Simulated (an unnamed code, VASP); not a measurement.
**Cross-check of Ba2TeSe between VASP and the unnamed code**

Wanted: the spread between two codes on one cell, functional and k mesh. The cell is invented: As first built, before any earlier steps moved the atoms (in the runner's words): it takes the TePb2Se structure with some of its atoms replaced by other elements, volume scaled by an estimate. It may not be a known or stable phase. The cell is taken from a series of VASP runs on this material, whose earlier steps may have relaxed, scaled or displaced it; both programs get it as it stands.

Method: plane waves, with VASP 6.6.1 beside it; band structure at RPBE, single point at RPBE and electric field gradients at RPBE, in the unnamed code.

## Step 1: The structure

It takes space group R-3m (No. 166, trigonal). Conventional cell: a = 4.932 Å, b = 4.932 Å, c = 24.229 Å, α = 90.00°, β = 90.00°, γ = 120.00°. Nearest to Ba lie 3 Se at 3.43 Å and 3 Te at 3.56 Å. Te has 6 Ba at 3.56 Å nearest. Se has 6 Ba at 3.43 Å nearest. As first built, before any earlier steps moved the atoms (in the runner's words): sites of the TePb2Se structure (space group 166) filled with other elements, volume scaled by an estimate. Farther neighbours and most contacts between anions are not listed.

As a file:

```cif
data_structure
_symmetry_space_group_name_H-M 'P 1'
_symmetry_Int_Tables_number 1
_cell_length_a 8.5637
_cell_length_b 8.5637
_cell_length_c 8.5637
_cell_angle_alpha 33.474
_cell_angle_beta 33.474
_cell_angle_gamma 33.474
_cell_volume 170.15
loop_
_atom_site_label
_atom_site_type_symbol
_atom_site_fract_x
_atom_site_fract_y
_atom_site_fract_z
_atom_site_occupancy
Ba1 Ba 0.74535 0.74535 0.74535 1
Ba2 Ba 0.25465 0.25465 0.25465 1
Te3 Te 0.50000 0.50000 0.50000 1
Se4 Se 0.00000 0.00000 0.00000 1
```

## Step 2: VASP: band structure, RPBE

Levels along a path test the potential and the projectors away from the mesh points.

Lines of VASP's logs that name or quote its potential files are left out.

The input, INCAR:

```
SYSTEM = Ba2TeSe
PREC = Accurate
ENCUT = 400
EDIFF = 1E-06
NELM = 100
ISMEAR = 0
SIGMA = 0.05
LREAL = .FALSE.
ALGO = Normal
GGA = RP
NBANDS = 30
LORBIT = 11
LWAVE = .FALSE.
LCHARG = .FALSE.
KPAR = 2
```

The input, POSCAR:

```
Ba2TeSe
1.0
    2.4661263638      1.4238183138      8.0763280829
   -2.4661263638      1.4238183138      8.0763280829
    0.0000000000     -2.8476366275      8.0763280829
Ba Te Se
2 1 1
Direct
    0.7453535018      0.7453535018      0.7453535018
    0.2546464982      0.2546464982      0.2546464982
    0.5000000000      0.5000000000      0.5000000000
    0.0000000000      0.0000000000      0.0000000000
```

The input, KPOINTS:

```
Automatic mesh
0
Gamma
5 5 5
0 0 0
```

The input, KPOINTS_OPT:

```
Line mode
16
Line-mode
Reciprocal
  0.00000000   0.00000000   0.00000000 GAMMA
  0.50000000   0.00000000   0.00000000 L

  0.50000000   0.00000000   0.00000000 L
  0.50000000   0.18738668  -0.18738668 B1

  0.81261332   0.50000000   0.18738668 B
  0.50000000   0.50000000   0.50000000 Z

  0.50000000   0.50000000   0.50000000 Z
  0.00000000   0.00000000   0.00000000 GAMMA

  0.00000000   0.00000000   0.00000000 GAMMA
  0.34369334   0.00000000  -0.34369334 X

  0.65630666   0.34369334   0.00000000 Q
  0.50000000   0.50000000   0.00000000 F

  0.50000000   0.50000000   0.00000000 F
  0.65630666   0.65630666   0.18738668 P1

  0.65630666   0.65630666   0.18738668 P1
  0.50000000   0.50000000   0.50000000 Z

  0.50000000   0.00000000   0.00000000 L
  0.81261332   0.34369334   0.34369334 P
```

The projector-augmented-wave data sets are Ba_sv, Te and Se (PBE family, release 64).

Started as:

```sh
> mpirun -np 2 vasp_std
```

Numbers of over 12 decimals in the logs are rounded to 6 here.

Output:

```text
[banner, memory and clock lines left out]
running    2 mpi-ranks, on    1 nodes
 distrk:  each k-point on    1 cores,    2 groups
 distr:  one band on    1 cores,    1 groups

 POSCAR found type information on POSCAR BaTeSe
 POSCAR found :  3 types and       4 ions
|                                                                             |
|               ----> ADVICE to this user running VASP <----                  |
|                                                                             |
|     You enforced a specific xc type in the INCAR file but a different       |
|     [... a line on the potential file left out ...]
|     I HOPE YOU KNOW WHAT YOU ARE DOING!                                     |
|                                                                             |

 LDA part: xc-table for (Slater+PW92), standard interpolation
 POSCAR, INCAR and KPOINTS ok, starting setup
 FFT: planning ... GRIDC
 FFT: planning ... GRID_SOFT
 FFT: planning ... GRID
 WAVECAR not read
 entering main loop
       N       E                     dE             d eps       ncg     rms          rms(c)
DAV:   1     0.172117464080E+03    0.17212E+03   -0.10778E+04  1140   0.722E+02
DAV:   2    -0.525385396593E+01   -0.17737E+03   -0.16615E+03  1534   0.164E+02
DAV:   3    -0.169455073710E+02   -0.11692E+02   -0.11597E+02  1502   0.430E+01
DAV:   4    -0.173387100342E+02   -0.39320E+00   -0.39252E+00  1732   0.670E+00
DAV:   5    -0.173408823425E+02   -0.21723E-02   -0.21722E-02  1452   0.554E-01    0.515E+00
DAV:   6    -0.169162002110E+02    0.42468E+00   -0.49259E-01  1460   0.286E+00    0.332E+00
DAV:   7    -0.169596997873E+02   -0.43500E-01   -0.44202E-01  1510   0.242E+00    0.145E+00
DAV:   8    -0.169912650573E+02   -0.31565E-01   -0.59380E-02  1296   0.108E+00    0.342E-01
DAV:   9    -0.169962139683E+02   -0.49489E-02   -0.77814E-03  1456   0.434E-01    0.157E-01
DAV:  10    -0.169990868766E+02   -0.28729E-02   -0.30838E-03  1314   0.226E-01    0.656E-02
DAV:  11    -0.169999169918E+02   -0.83012E-03   -0.11248E-03  1452   0.135E-01    0.448E-02
DAV:  12    -0.169999779058E+02   -0.60914E-04   -0.13148E-04  1492   0.437E-02    0.209E-02
DAV:  13    -0.169999904794E+02   -0.12574E-04   -0.37881E-05  1338   0.214E-02    0.507E-03
DAV:  14    -0.169999914265E+02   -0.94710E-06   -0.99484E-07  1302   0.375E-03
   1 F= -.16999991E+02 E0= -.16999991E+02  d E =-.411164E-17
 Start KPOINTS_OPT (optional k-point list driver)
k-point batch [1-19\144]
       N       E                     dE             ncg
DAV:   1    -0.130505690679E+04   -0.89135E+04     1140
DAV:   2    -0.462889695374E+04   -0.33238E+04     1550
DAV:   3    -0.485560066031E+04   -0.22670E+03     1490
DAV:   4    -0.486456612104E+04   -0.89655E+01     1706
DAV:   5    -0.486463868082E+04   -0.72560E-01     1448
DAV:   6    -0.486464105838E+04   -0.23776E-02     1582
DAV:   7    -0.486464115515E+04   -0.96763E-04     1386
DAV:   8    -0.486464116157E+04   -0.64283E-05     1050
DAV:   9    -0.486464116170E+04   -0.12620E-06      860
[...]
k-point batch [134-144\144]
       N       E                     dE             ncg
DAV:   1     0.338708851171E+04   -0.87594E+04      660
DAV:   2     0.147525051041E+04   -0.19118E+04      886
DAV:   3     0.134303110207E+04   -0.13222E+03      892
DAV:   4     0.133821791194E+04   -0.48132E+01     1034
DAV:   5     0.133818525478E+04   -0.32657E-01      848
DAV:   6     0.133818473074E+04   -0.52404E-03      994
DAV:   7     0.133818472549E+04   -0.52509E-05      816
DAV:   8     0.133818472533E+04   -0.16055E-06      698
```

OUTCAR, selected parts (step 2):

```text
ion  position               nearest neighbor table
   1  0.745  0.745  0.745-   4 3.43   4 3.43   4 3.43   3 3.56   3 3.56   3 3.56
   2  0.255  0.255  0.255-   4 3.43   4 3.43   4 3.43   3 3.56   3 3.56   3 3.56
   3  0.500  0.500  0.500-   2 3.56   1 3.56   2 3.56   2 3.56   1 3.56   1 3.56
   4  0.000  0.000  0.000-   1 3.43   2 3.43   1 3.43   1 3.43   2 3.43   2 3.43

  LATTYP: Found a trigonal (rhomboedric) cell.
 ALAT       =     8.5636506897
 COS(alpha) =     0.8341395806

 Subroutine GETGRP returns: Found 12 space group operations
 (whereof 12 operations were pure point group operations)

The static configuration has the point symmetry D_3d.

 Found     19 irreducible k-points:

   k-points           NKPTS =     19   k-points in BZ     NKDIM =     19   number of bands    NBANDS=     30

   dimension x,y,z NGX =    56 NGY =   56 NGZ =   56
   dimension x,y,z NGXF=   112 NGYF=  112 NGZF=  112

   ENCUT  =  400.0 eV  29.40 Ry    5.42 a.u.  13.97 13.97 13.97*2*pi/ulx,y,z

   NELECT =      32.0000    total number of electrons

 k-points in reciprocal lattice and weights: Automatic mesh
   0.00000000  0.00000000  0.00000000       0.008
   0.20000000  0.00000000  0.00000000       0.048
   0.40000000 -0.00000000  0.00000000       0.048
   0.20000000  0.20000000  0.00000000       0.048
   0.40000000  0.20000000  0.00000000       0.096
  -0.40000000  0.20000000  0.00000000       0.096
  -0.20000000  0.20000000  0.00000000       0.048
   0.40000000  0.40000000  0.00000000       0.048
  -0.40000000  0.40000000  0.00000000       0.048
[...]
0.40000000  0.40000000  0.40000000       0.016
  -0.40000000  0.40000000  0.40000000       0.048

 average (electrostatic) potential at core
       1 -37.7938       2 -37.7938       3 -90.9137       4 -54.9440

 E-fermi :   1.8802

 k-point     1 :       0.0000    0.0000    0.0000
  band No.  band energies     occupation
    ...
     12       0.4629      2.00000
     13       0.4629      2.00000
     14       1.4835      2.00000
     15       1.5959      2.00000
     16       1.5959      2.00000
     17       4.3105      0.00000
     18       4.8099      0.00000
     19       4.8099      0.00000
     20       4.8114      0.00000
     21       5.4038      0.00000
    ...

 k-point     2 :       0.2000    0.0000    0.0000
  band No.  band energies     occupation
    ...
     12       0.4437      2.00000
     13       0.5253      2.00000
     14       0.7966      2.00000
     15       1.2118      2.00000
     16       1.3738      2.00000
     17       4.5543      0.00000
     18       4.9744      0.00000
     19       5.4521      0.00000
     20       5.4602      0.00000
     21       5.6610      0.00000
    ...

 k-point     3 :       0.4000   -0.0000    0.0000
  band No.  band energies     occupation
    ...
     12       0.2412      2.00000
     13       0.6078      2.00000
     14       0.6238      2.00000
     15       0.8057      2.00000
     16       1.1061      2.00000
     17       4.3881      0.00000
     18       4.8087      0.00000
     19       6.1235      0.00000
     20       6.3911      0.00000
     21       6.5425      0.00000
    ...

  Total       -0.0058732     -0.0058732      0.0232494      0.0000000      0.0000000      0.0000000
  in kB       -0.0553033     -0.0553033      0.2189211      0.0000000      0.0000000      0.0000000
  external PRESSURE =       0.0361048 kB  Pullay stress =       0.0000000 kB

  energy-cutoff  :      400.00
  volume of cell :      170.15
      direct lattice vectors                 reciprocal lattice vectors
     2.466126364  1.423818314  8.076328083     0.202747113  0.117056134  0.041272882
    -2.466126364  1.423818314  8.076328083    -0.202747113  0.117056134  0.041272882
     0.000000000 -2.847636628  8.076328083     0.000000000 -0.234112267  0.041272882

 POSITION                                       TOTAL-FORCE (eV/Angst)
 -----------------------------------------------------------------------------------
      0.00000      0.00000     18.05916         0.000000      0.000000      0.008601
      0.00000      0.00000      6.16983         0.000000     -0.000000     -0.008601
      0.00000      0.00000     12.11449        -0.000000     -0.000000      0.000000
      0.00000      0.00000      0.00000         0.000000      0.000000      0.000000
 -----------------------------------------------------------------------------------
    total drift:                               -0.000000     -0.000000      0.000000

  FREE ENERGIE OF THE ION-ELECTRON SYSTEM (eV)
  ---------------------------------------------------
  free  energy   TOTEN  =       -16.9999914265 eV

  energy  without entropy=      -16.9999914265  energy(sigma->0) =      -16.99999143

 total charge
# of ion       s       p       d       tot
------------------------------------------
    1        2.008   5.625   0.235   7.869
    2        2.008   5.625   0.235   7.869
    3        1.335   2.129   0.003   3.466
    4        1.432   2.421   0.002   3.855
--------------------------------------------------
tot          6.783  15.800   0.475  23.058

[... 3 further parts left out ...]
```

Spin-orbit coupling is off here; with elements this heavy it splits and shifts levels by tenths of an eV or more. Harder data sets than Ba_sv exist (the GW ones), and pressures, volumes and forces can shift noticeably with them.

## Step 3: unnamed code: band structure, RPBE

The unnamed code runs on its default PAW (the set named soft_2) files.

The same cell, functional, mesh and smearing now go to the unnamed code, which takes its cutoff from its data sets.

The input, input.yaml:

```yaml
crystal:
  lattice:
    - [2.4661263638, 1.4238183138, 8.0763280829]
    - [-2.4661263638, 1.4238183138, 8.0763280829]
    - [0.0, -2.8476366275, 8.0763280829]
  atoms:
    - { symbol: Ba, position: [0.7453535018, 0.7453535018, 0.7453535018] }
    - { symbol: Ba, position: [0.2546464982, 0.2546464982, 0.2546464982] }
    - { symbol: Te, position: [0.5, 0.5, 0.5] }
    - { symbol: Se, position: [0.0, 0.0, 0.0] }
hamiltonian:
  xc: rpbe
  pseudopotentials: { kind: paw }
kpoints:
  mp_grid: { grid: [5, 5, 5] }
  band_path:
    path:
      - [0.0, 0.0, 0.0]
      - [0.13333, 0.0, 0.0]
      - [0.3, 0.0, 0.0]
      - [0.46667, 0.0, 0.0]
      - [0.5, 0.03748, -0.03748]
      - [0.5, 0.09994, -0.09994]
      - [0.5, 0.1624, -0.1624]
      - [0.77093, 0.5, 0.22907]
      - [0.66673, 0.5, 0.33327]
      - [0.56252, 0.5, 0.43748]
      - [0.46667, 0.46667, 0.46667]
      - [0.3, 0.3, 0.3]
      - [0.13333, 0.13333, 0.13333]
      - [0.0, 0.0, 0.0]
      - [0.11456, 0.0, -0.11456]
      - [0.20622, 0.0, -0.20622]
      - [0.32078, 0.0, -0.32078]
      - [0.62505, 0.37495, 0.0]
      - [0.57294, 0.42706, 0.0]
      - [0.52084, 0.47916, 0.0]
      - [0.5, 0.5, 0.0]
      - [0.52084, 0.52084, 0.02498]
      - [0.57294, 0.57294, 0.08745]
      - [0.62505, 0.62505, 0.14991]
      - [0.64589, 0.64589, 0.20823]
      - [0.59378, 0.59378, 0.31243]
      - [0.54168, 0.54168, 0.41664]
      - [0.5, 0.0, 0.0]
      - [0.6042, 0.11456, 0.11456]
      - [0.70841, 0.22913, 0.22913]
      - [0.81261, 0.34369, 0.34369]
    npoints: 1
scf:
  occupations: { method: gaussian, width: 0.05 }
  n_extra_bands: 8
output:
  forces: true
  stress: true
  eigenvalues: true
```

Started as:

```sh
> dft run input.yaml --threads 2 --pin off --max-ram 4608MiB --backend cpu --events-out ev --progress --plain --runs-dir out
```

Output:

```text
basis.fft_grid_basis auto: the FFT boxes are laid along the combinations [[1, 0, -1], [0, 1, -1], [0, 0, 1]] of the cell's own vectors, 4.932, 4.932 and 8.564 Å long. The dense box has 36×36×60 points. Along the cell's own vectors, as sized, it would have 60×60×60, 2.78 times as many. Of the 12 symmetry operations that the crystal satisfies within crystal.symmetry.tolerance (time reversal apart; of a slab, those that [...]
scf.n_extra_bands = 8 over 26 filled bands (N_el = 52.0): the run solves 34 bands
Engine: dft, aarch64-unknown-linux-gnu
Pseudopotentials: kind: paw
Pseudopotential: Ba, paw, valence charge 10, recommended cutoff 420 eV (normal), Ba.paw
Pseudopotential: Te, paw, valence charge 16, recommended cutoff 420 eV (normal), Te.paw
Pseudopotential: Se, paw, valence charge 16, recommended cutoff 420 eV (normal), Se.paw
Functional definition: RPBE
  parameter kappa = 0.804
  parameter beta = 0.066725
  exchange = rpbe_x(kappa = kappa, mu = beta*pi^2/3)
  correlation = pbe_c(beta = beta)
Crystal: 4 atoms, lattice volume = 170.151 Å³
Basis set: ecut = 420 eV, 3333 PW (Γ), FFT grids on a1−a3, a2−a3, a3, exchange–correlation on 72×72×120 points (8 copies of the dense FFT grid, shifted against one another)
Bands: 34, of which v1, the nominal top of the filled ones, is band 26 counted from 1 (25 counted from 0)
Symmetry: 12 space group operations
Space group: R-3m (ITA 166), of the structure as read, at distance tolerance 5.5e-5 Å
k-points: 19 of 125
Non-local potential: Ba, projectors of the file, l = 0: 3, l = 1: 2, l = 2: 2, l = 3: 2
Non-local potential: Te, projectors of the file, l = 0: 2, l = 1: 2, l = 2: 2, l = 3: 2
Non-local potential: Se, projectors of the file, l = 0: 2, l = 1: 2, l = 2: 3, l = 3: 1
PAW form: soft (Blöchl's): semilocal exchange-correlation on the pseudo side does not see the compensation charge
PAW frozen core: Ba, regenerated for the run's functional, and the local potential with it (the file was generated under x = pbe(κ = 0.804, μ = 0.219515), c = pbe(β = 0.066725))
PAW frozen core: Te, regenerated for the run's functional, and the local potential with it (the file was generated under x = pbe(κ = 0.804, μ = 0.219515), c = pbe(β = 0.066725))
PAW frozen core: Se, regenerated for the run's functional, and the local potential with it (the file was generated under x = pbe(κ = 0.804, μ = 0.219515), c = pbe(β = 0.066725))
PAW one-centre angular grid: Ba, 194 points (default); XC on 64 Gauss nodes
PAW one-centre angular grid: Te, 590 points (default); XC on 64 Gauss nodes
PAW one-centre angular grid: Se, 590 points (default); XC on 64 Gauss nodes
Initial density: superposition of atomic densities (neutral atoms: chi_scale 0, normalization atom), corrected by the library's trained network
Initial wavefunctions: pseudopotential atomic-orbital guess
Functional: x = rpbe, c = pbe(β = 0.066725)
SCF iter   1: F=—  HF=-24390.108944 eV  |F-HF|=—  |Δ(HF+E_count)|=         —  Δρ=1.32e-3  dr2=3.17e-3  ethr=1.77e-3  ⟨swp⟩=10.7  Hψ=3514  notcnv=0  defer=4
preconditioner: auto → Resta (q_TF=auto, 2.239 Å⁻¹)  ε∞=2.7  [insulator: Δε(μ)=2.023 eV  Ē_g=11.416 eV  σ=0.050 eV  W_gap=1.00  n_scr=28 (ndim 8)  ℏωp=15.1 eV  f_vac=0.026  D(μ)=0.00/eV (n_scr^D=0)  ε∞_Penn≈2.7]
SCF iter   2: F=—  HF=-24390.109847 eV  |F-HF|=—  |Δ(HF+E_count)|=   9.03e-4  Δρ=8.10e-4  dr2=9.77e-4  ethr=6.10e-6  ⟨swp⟩=2.3  Hψ=1340  notcnv=0  defer=13
SCF iter   3: F=—  HF=-24390.110542 eV  |F-HF|=—  |Δ(HF+E_count)|=   6.95e-4  Δρ=2.72e-4  dr2=2.32e-4  ethr=1.88e-6  ⟨swp⟩=2.7  Hψ=1136  notcnv=0  defer=13
SCF iter   4: F=—  HF=-24390.110648 eV  |F-HF|=—  |Δ(HF+E_count)|=   1.06e-4  Δρ=7.27e-5  dr2=1.61e-5  ethr=4.46e-7  ⟨swp⟩=2.0  Hψ=1097  notcnv=0  defer=13
SCF iter   5: F=—  HF=-24390.110675 eV  |F-HF|=—  |Δ(HF+E_count)|=   2.69e-5  Δρ=3.66e-5  dr2=3.25e-6  ethr=3.09e-8  ⟨swp⟩=2.0  Hψ=1097  notcnv=0  defer=13
SCF iter   6: F=—  HF=-24390.110684 eV  |F-HF|=—  |Δ(HF+E_count)|=   9.49e-6  Δρ=1.06e-5  dr2=2.79e-7  ethr=6.26e-9  ⟨swp⟩=2.0  Hψ=1097  notcnv=0  defer=13
SCF iter   7: F=-24390.110685 eV  HF=-24390.110685 eV  |F-HF|=3.92e-8  |Δ(HF+E_count)|=   1.04e-6  Δρ=2.76e-6  dr2=1.84e-8  ethr=1.92e-10  ⟨swp⟩=11.1  Hψ=3948  notcnv=0
SCF 1 converged in 7 iterations: F = -24390.110685 eV  dr2 = 1.84e-8
  greatest PAW one-centre occupation: 1.000 electrons in one spin orbital (limit 2), on the Se atom at site 3 (counted from 0), in its partial waves of l = 2
NSCF: frozen V_eff on 31 k-points
SCF converged after 7 iterations
Free energy (F): -24390.110685 eV
Harris-Foulkes:  -24390.110685 eV  (|F-HF|=3.92e-8)
Internal energy: -24390.110685 eV  (E = F + TS)
E sigma→0 (E₀):  -24390.110685 eV
Fermi energy:    6.879033 eV
--- Per-component energies (eV) ---
  E_band       = -803.775159
  E_kinetic    = 634.985315
  E_local      = -5104.195439  (includes V_loc(G=0)·N_el)
  E_nonlocal   = -796.421251
  E_hartree    = 2582.927933
  E_xc         = -567.060704
  E_vxc        = -474.649538  (∫ρ·V_xc dr)
  E_paw        = -17058.140806  (= ΣΔE_a)
  E_vpaw       = -229.353328  (= ΣTr[D̂ρ^β])
  E_aug_tail   = -0.000757  (compensation charges beyond the density's cutoff)
  E_ewald      = -4081.791498
  E_core_change = -0.413478  (= ΣΔE_core)
  E_smearing   = -0.000000  (= −TS)
  E_closure    = 0.000000  (closes the sum)
  Σ components = -24390.110685   (vs F -24390.110685, Δ=0.00e0)
--- Forces (eV/Å), atoms counted from 1 ---
  atom   1  Ba     0.00000000     0.00000000     0.00670536
  atom   2  Ba     0.00000000    -0.00000000    -0.00670536
  atom   3  Te     0.00000000    -0.00000000    -0.00000000
  atom   4  Se    -0.00000000     0.00000000     0.00000000
  max |Σ_I F_I| component: 3.37e-29 eV/Å
--- Stress (GPa, compression-positive) ---
       -0.300798       0.000000       0.000000
        0.000000      -0.300798       0.000000
        0.000000       0.000000      -0.273111
  P = ⅓ Tr σ = -0.2916 GPa (-2.916 kbar)
--- Band table (eV; the first three rows and the last of 19) ---
  k-point 0: bands = [... 22 lower, 4.7834, 5.7542, 5.8694, 5.8694, 8.6469, 9.1547, 9.1556, 9.1556, ... 4 higher]
  k-point 1: bands = [... 22 lower, 4.8426, 5.1127, 5.5028, 5.6657, 8.8832, 9.3027, 9.7760, 9.7763, ... 4 higher]
  k-point 2: bands = [... 22 lower, 4.9209, 4.9465, 5.1195, 5.4160, 8.7080, 9.1129, 10.4225, 10.6911, ... 4 higher]
  k-point 18: bands = [... 22 lower, 4.8839, 5.3208, 5.4394, 5.5961, 8.4857, 9.4411, 9.6994, 9.8357, ... 4 higher]
```

It took 6.2 s on 2 threads of Arm Neoverse V1, shared host; peak memory 0.49 GiB; 12 s of CPU time.

Reading the cycles: dr2 is the Hartree energy of the density residual (eV), the measure of convergence; HF is the Harris–Foulkes estimate of the energy, which meets the free energy F at convergence.

(Continued in part 2 of 2.)

[Lines on the potential files, build, host, timing and source positions are cut from VASP's logs without a mark.]

[Logs are printed without paths, hosts, clocks, repeated set-up lines and the standing remarks that a program may print on its own settings, such as how far it seeks lower states.]

[Hosts, paths, dates, database ids (printed as entryN), source tags and the programs' standing remarks are cut or masked in the printed files.]
